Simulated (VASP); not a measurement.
Here is a VASP 6.6.1 calculation.

Contents of POSCAR:

```
Mo3C2
1.0
    3.0256387741      0.0000002869      0.0000000000
   -1.5128196355      2.6202798976      0.0000000000
    0.0000000000      0.0000000000      7.3132950904
Mo C
3 2
Direct
    0.3333333333      0.6666666667      0.1617588186
    0.6666666667      0.3333333333      0.8382411814
    0.0000000000      0.0000000000      0.5000000000
    0.3333333333      0.6666666667      0.6805074842
    0.6666666667      0.3333333333      0.3194925158
```

Contents of INCAR.step1:

```
  PREC = Accurate
  ENCUT = 520
  ISMEAR = -1
  SIGMA = 0.05
  LREAL = F
  LASPH = T
  NELM = 60
  NBANDS = 33
  GGA = PE
  ALGO = Normal
  EDIFF = 1E-4
  LWAVE = T
  LCHARG = F
```

INCAR.step2

```
  PREC = Accurate
  ENCUT = 520
  EDIFF = 1E-6
  ISMEAR = -1
  SIGMA = 0.05
  LREAL = F
  LASPH = T
  NELM = 60
  ALGO = Normal
  ISIF = 2
  LWAVE = F
  LCHARG = F
  METAGGA = R2SCAN
  LMIXTAU = T
  NBANDS = 33
  ISTART = 1
```

The input KPOINTS:

```
Automatic mesh
0
Gamma
  8 8 3
```

Potentials or basis: VASP PAW PBE potentials, release 64 (Mo_sv, C).

Command:

```console
$ cat potpaw_PBE.64/Mo_sv/POTCAR potpaw_PBE.64/C/POTCAR > POTCAR
$ cp INCAR.step1 INCAR
$ mpirun -np 1 vasp_std > vasp.out
$ cp INCAR.step2 INCAR
$ mpirun -np 1 vasp_std > vasp.out
```

(1) Estimate the band gap on the k mesh.

(2) What does it give for the pressure?

(3) What does it give for the largest force?

Answers

(1) zero (band 25 reaches 13.40 eV, above the bottom of band 26 at 11.71 eV).

(2) 1.1 GPa.

(3) 0.035 eV/Å.

Caveat: the PAW data sets were made with another functional, which shifts forces and pressure a little.

The r2SCAN single point behind this (5 atoms in its input) took 4.4 min on one MPI rank of Intel Xeon 8259CL. The host was shared with other jobs.
